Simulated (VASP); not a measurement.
# SrMg (Pm-3m) in VASP: single point with PBEsol

Aim: the single point of SrMg with PBEsol.

Program: VASP 6.6.1. These are calculated values, not measurements. Logs are shortened: lines on timing, memory, paths and dates and some standing lists are left out, and cuts for length are marked.

## 1. The cell of the first run

The structure is cubic, space group Pm-3m (No. 221). The conventional cell has a = 4.190 Å, b = 4.190 Å, c = 4.190 Å, α = 90.00°, β = 90.00°, γ = 90.00°. Sr (site symmetry m-3m) has 8 Mg at 3.63 Å and 6 Sr at 4.19 Å within 4.8 Å. Within 4.8 Å of Mg (site symmetry m-3m) lie 8 Sr at 3.63 Å and 6 Mg at 4.19 Å.

## 2. Single point, PBEsol

File INCAR:

```
SYSTEM = SrMg
PREC = Accurate
ENCUT = 520
EDIFF = 1E-6
ISMEAR = 0
SIGMA = 0.05
LREAL = .FALSE.
LASPH = .TRUE.
NELM = 100
ALGO = Normal
ISIF = 2
LWAVE = .FALSE.
LCHARG = .FALSE.
GGA = PS
NBANDS = 13
```

File KPOINTS:

```
regular mesh
0
G
  6 6 6
  0 0 0
```

File POSCAR:

```
SrMg
1.0
    4.1903180000      0.0000000000      0.0000000000
    0.0000000000      4.1903180000      0.0000000000
    0.0000000000      0.0000000000      4.1903180000
Sr Mg
1 1
Direct
    0.5000000000      0.5000000000      0.5000000000
    0.0000000000      0.0000000000      0.0000000000
```

Potentials or basis: VASP PAW PBE potentials, release 64 (Sr_sv, Mg).

The run is started by

```
$ cat potpaw_PBE.64/Sr_sv/POTCAR potpaw_PBE.64/Mg/POTCAR > POTCAR
$ mpirun -np 1 vasp_std > vasp.out
```

OUTCAR:

```text
SYSTEM = SrMg
   PREC = Accurate
   ENCUT = 520
   EDIFF = 1E-6
   ISMEAR = 0
   LREAL = .FALSE.
   LASPH = .TRUE.
   NELM = 100
   ISIF = 2
   GGA = PS

 ion  position               nearest neighbor table
   1  0.500  0.500  0.500-   2 3.63   2 3.63   2 3.63   2 3.63   2 3.63   2 3.63   2 3.63   2 3.63

   2  0.000  0.000  0.000-   1 3.63   1 3.63   1 3.63   1 3.63   1 3.63   1 3.63   1 3.63   1 3.63

  LATTYP: Found a simple cubic cell.
 ALAT       =     4.1903180000

  Lattice vectors:

 A1 = (   4.1903180000,   0.0000000000,   0.0000000000)
 A2 = (   0.0000000000,   4.1903180000,   0.0000000000)
 A3 = (   0.0000000000,   0.0000000000,   4.1903180000)

Analysis of symmetry for initial positions (statically):
=====================================================================
 Subroutine PRICEL returns:
 Original cell was already a primitive cell.

 Routine SETGRP: Setting up the symmetry group for a
 simple cubic supercell.

 Subroutine GETGRP returns: Found 48 space group operations
 (whereof 48 operations were pure point group operations)
 out of a pool of 48 trial point group operations.

The static configuration has the point symmetry O_h .

Analysis of symmetry for dynamics (positions and initial velocities):
=====================================================================
 Subroutine PRICEL returns:
 Original cell was already a primitive cell.

 Routine SETGRP: Setting up the symmetry group for a
 simple cubic supercell.

 Subroutine GETGRP returns: Found 48 space group operations
 (whereof 48 operations were pure point group operations)
 out of a pool of 48 trial point group operations.

The dynamic configuration has the point symmetry O_h .

 Subroutine INISYM returns: Found 48 space group operations
 (whereof 48 operations are pure point group operations),
 and found     1 'primitive' translations

----------------------------------------------------------------------------------------

                                     Primitive cell

  volume of cell :      73.5768

  direct lattice vectors                    reciprocal lattice vectors
     4.190318000  0.000000000  0.000000000     0.238645372  0.000000000  0.000000000
     0.000000000  4.190318000  0.000000000     0.000000000  0.238645372  0.000000000
     0.000000000  0.000000000  4.190318000     0.000000000  0.000000000  0.238645372

  length of vectors
     4.190318000  4.190318000  4.190318000     0.238645372  0.238645372  0.238645372

  position of ions in fractional coordinates (direct lattice)
     0.500000000  0.500000000  0.500000000
     0.000000000  0.000000000  0.000000000

  ion indices of the primitive-cell ions
   primitive index   ion index
                 1           1
                 2           2

----------------------------------------------------------------------------------------

 KPOINTS: regular mesh

Automatic generation of k-mesh.
 Grid dimensions read from file:
 generate k-points for:    6    6    6

 Generating k-lattice:

  Cartesian coordinates                     Fractional coordinates (reciprocal lattice)
     0.039774229  0.000000000  0.000000000     0.166666667  0.000000000  0.000000000
     0.000000000  0.039774229  0.000000000     0.000000000  0.166666667  0.000000000
     0.000000000  0.000000000  0.039774229     0.000000000  0.000000000  0.166666667

  Length of vectors
     0.039774229  0.039774229  0.039774229

  Shift w.r.t. Gamma in fractional coordinates (k-lattice)
     0.000000000  0.000000000  0.000000000

 Subroutine IBZKPT returns following result:
 ===========================================

 Found     20 irreducible k-points:

 Following reciprocal coordinates:
            Coordinates               Weight
  0.000000  0.000000  0.000000      1.000000
  0.166667  0.000000  0.000000      6.000000
  0.333333  0.000000  0.000000      6.000000
  0.500000  0.000000  0.000000      3.000000
  0.166667  0.166667  0.000000     12.000000
  0.333333  0.166667  0.000000     24.000000
[... 12 lines left out ...]
  0.500000  0.500000  0.333333      6.000000
  0.500000  0.500000  0.500000      1.000000
   k-points           NKPTS =     20   k-points in BZ     NKDIM =     20   number of bands    NBANDS=     13
   number of dos      NEDOS =    301   number of ions     NIONS =      2
   total plane-waves  NPLWV =  32768
   dimension x,y,z NGX =    32 NGY =   32 NGZ =   32
   dimension x,y,z NGXF=    64 NGYF=   64 NGZF=   64
   ions per type =               1   1
   NGX,Y,Z   is equivalent  to a cutoff of  12.70, 12.70, 12.70 a.u.
   NGXF,Y,Z  is equivalent  to a cutoff of  25.39, 25.39, 25.39 a.u.
 SYSTEM =  SrMg
   PREC   = accura    normal or accurate (medium, high low for compatibility)
   ISTART =      0    job   : 0-new  1-cont  2-samecut
   ICHARG =      2    charge: 1-file 2-atom 10-const
   ISPIN  =      1    spin polarized calculation?
   LNONCOLLINEAR =      F non collinear calculations
   LSORBIT =      F    spin-orbit coupling
   LASPH  =      T    aspherical Exc in radial PAW
   ENCUT  =  520.0 eV  38.22 Ry    6.18 a.u.   7.79  7.79  7.79*2*pi/ulx,y,z
   NELM   =    100;   NELMIN=  2; NELMDL= -5     # of ELM steps
   EDIFF  = 0.1E-05   stopping-criterion for ELM
   LREAL  =      F    real-space projection
   EDIFFG = 0.1E-04   stopping-criterion for IOM
   NSW    =      0    number of steps for IOM
   IBRION =     -1    ionic relax: 0-MD 1-quasi-New 2-CG
   NFREE  =      0    steps in history (QN), initial steepest desc. (CG)
   ISIF   =      2    stress and relaxation
   ISYM   =      2    0-nonsym 1-usesym 2-fastsym
   POTIM  = 0.5000    time-step for ionic-motion
   TEBEG  =    0.0;   TEEND  =   0.0 temperature during run
   PSTRESS=    0.0 pullay stress
   NELECT =      12.0000    total number of electrons
   NUPDOWN=      -1.0000    fix difference up-down
   EMIN   =  10.00;   EMAX   =-10.00  energy-range for DOS
   EFERMI =   0.00;   METHOD = LEGACY
   ISMEAR =     0;   SIGMA  =   0.05  broadening in eV -4-tet -1-fermi 0-gaus
   EFERMI_NEDOS =   21; number of points for ismear=-14 and -15
   IALGO  =     38    algorithm
   IMIX   =      4    mixing-type and parameters
     AMIX     =   0.40;   BMIX     =  1.00
     AMIX_MAG =   1.60;   BMIX_MAG =  1.00
  volume/ion in A,a.u.               =      36.79       248.26
  Fermi-wavevector in a.u.,A,eV,Ry     =   0.894448  1.690261 10.885159  0.800037
  Thomas-Fermi vector in A             =   2.016654
   LORBIT       =      0    0 simple, 1 ext, 2 COOP (PROOUT), +10 PAW based schemes
   GGA     = PS    functional components
   LHFCALC =     F    Hartree Fock is set to
   AEXX    =    0.0000 exact exchange contribution
   IVDW    =     0    specifies the selected vdW correction
   LEPSILON=     F    determine dielectric tensor
   LRPA    =     F    only Hartree local field effects (RPA)
 non-spin polarized calculation
 Gauss-broadening in eV      SIGMA  =   0.05
  energy-cutoff  :      520.00
  volume of cell :       73.58
 maximum number of plane-waves:      2008
 NGX is ok and might be reduce to    32
   NGX = 15   NGY = 15   NGZ = 15

 number of electron      12.0000000 magnetization

 Free energy of the ion-electron system (eV)
  ---------------------------------------------------
  ext. energy  EPLUGINS =         0.00000000
  ---------------------------------------------------
  free energy    TOTEN  =        -3.67590176 eV

  energy without entropy =       -3.67286741  energy(sigma->0) =       -3.67438458

 E-fermi :   1.7482     XC(G=0):  -7.9948

 val. band max:        1.7413881720   @ k =   0.3333   0.3333   0.3333
 cond. band min:       1.8491327484   @ k =   0.3333   0.3333   0.1667
 fundamental gap:      0.1077445763
 Fermi energy:         1.7481813939

 k-point     1 :       0.0000    0.0000    0.0000
  band No.  band energies     occupation
      1     -34.1243      2.00000
      2     -16.0966      2.00000
      3     -16.0966      2.00000
      4     -16.0966      2.00000
      5      -2.9924      2.00000
      6       2.6330      0.00000
      7       2.6330      0.00000
      8       5.4335      0.00000
      9       5.4335      0.00000
     10       5.4335      0.00000
     11       6.2778      0.00000
     12       6.2778      0.00000
     13       6.2778      0.00000

 k-point     2 :       0.1667    0.0000    0.0000
  band No.  band energies     occupation
      1     -34.1227      2.00000
      2     -16.1327      2.00000
      3     -16.0934      2.00000
      4     -16.0934      2.00000
      5      -2.7109      2.00000
      6       2.1940      0.00000
      7       2.7947      0.00000
      8       4.8304      0.00000
      9       4.8304      0.00000
     10       5.1998      0.00000
     11       6.3532      0.00000
     12       6.9692      0.00000
     13       6.9692      0.00000

 k-point     3 :       0.3333    0.0000    0.0000
  band No.  band energies     occupation
      1     -34.1194      2.00000
      2     -16.2038      2.00000
      3     -16.0870      2.00000
      4     -16.0870      2.00000
      5      -1.9133      2.00000
      6       0.8401      2.00000
      7       3.1995      0.00000
      8       4.2036      0.00000
      9       4.2036      0.00000
     10       6.0373      0.00000
     11       6.5167      0.00000
     12       7.4593      0.00000
     13       7.9517      0.00000
[... 241 lines left out ...]
 k-point    19 :       0.5000    0.5000    0.3333
  band No.  band energies     occupation
      1     -34.1068      2.00000
      2     -16.2053      2.00000
      3     -16.2053      2.00000
      4     -16.1690      2.00000
      5       0.5443      2.00000
      6       1.3774      2.00000
      7       1.3774      2.00000
      8       3.4908      0.00000
      9       3.7624      0.00000
     10       4.8085      0.00000
     11       4.8085      0.00000
     12       7.6542      0.00000
     13       7.7164      0.00000

 k-point    20 :       0.5000    0.5000    0.5000
  band No.  band energies     occupation
      1     -34.1052      2.00000
      2     -16.2008      2.00000
      3     -16.2008      2.00000
      4     -16.2008      2.00000
      5       1.2644      2.00000
      6       1.2644      2.00000
      7       1.2644      2.00000
      8       2.3431      0.00000
      9       4.8281      0.00000
     10       4.8281      0.00000
     11       4.8281      0.00000
     12       7.6845      0.00000
     13       7.6845      0.00000

------------------------ aborting loop because EDIFF is reached ----------------------------------------

  FORCE on cell =-STRESS in cart. coord.  units (eV):
  Direction    XX          YY          ZZ          XY          YZ          ZX
  --------------------------------------------------------------------------------------
  -------------------------------------------------------------------------------------
  Total       -0.4274315     -0.4274315     -0.4274315      0.0000000     -0.0000000      0.0000000
  in kB       -9.3075669     -9.3075669     -9.3075669      0.0000000     -0.0000000      0.0000000
  external PRESSURE =      -9.3075669 kB  Pullay stress =       0.0000000 kB

 VOLUME and BASIS-vectors are now :
 -----------------------------------------------------------------------------
  energy-cutoff  :      520.00
  volume of cell :       73.58
      direct lattice vectors                 reciprocal lattice vectors
     4.190318000  0.000000000  0.000000000     0.238645372  0.000000000  0.000000000
     0.000000000  4.190318000  0.000000000     0.000000000  0.238645372  0.000000000
     0.000000000  0.000000000  4.190318000     0.000000000  0.000000000  0.238645372

 POSITION                                       TOTAL-FORCE (eV/Angst)
 -----------------------------------------------------------------------------------
      2.09516      2.09516      2.09516         0.000000      0.000000      0.000000
      0.00000      0.00000      0.00000         0.000000      0.000000      0.000000
 -----------------------------------------------------------------------------------
    total drift:                                0.000000     -0.000000     -0.000000

  FREE ENERGIE OF THE ION-ELECTRON SYSTEM (eV)
  ---------------------------------------------------
  free  energy   TOTEN  =        -3.6759017583 eV

  energy  without entropy=       -3.6728674097  energy(sigma->0) =       -3.67438458
```

It took 19 s on 1 thread of AMD EPYC 7R13, shared host; peak memory 0.16 GiB.

What came out:

| Item | Value |
| --- | --- |
| Free energy | -3.6759 eV |
| Pressure | -0.9 GPa |
| Band gap on the k mesh | zero (bands 6 and 7 overlap by 1.37 eV) |

Levels at points of the mesh, in eV from the Fermi level:
| k point | band 2 | band 3 | band 4 | band 5 | band 6 | band 7 | band 8 | band 9 | band 10 | band 11 |
| --- | --- | --- | --- | --- | --- | --- | --- | --- | --- | --- |
| (0.00, 0.00, 0.00) | -17.84 | -17.84 | -17.84 | -4.74 | 0.88 | 0.88 | 3.69 | 3.69 | 3.69 | 4.53 |
| (0.50, 0.00, 0.00) | -17.99 | -17.83 | -17.83 | -2.62 | -2.22 | 1.73 | 2.22 | 2.22 | 4.86 | 5.04 |
| (0.50, 0.50, 0.00) | -17.97 | -17.97 | -17.82 | -2.09 | -0.02 | -0.02 | 0.33 | 3.07 | 3.07 | 5.76 |
| (0.50, 0.50, 0.50) | -17.95 | -17.95 | -17.95 | -0.48 | -0.48 | -0.48 | 0.59 | 3.08 | 3.08 | 3.08 |

Caveat: the PAW data sets were made with another functional, which shifts forces and pressure a little.
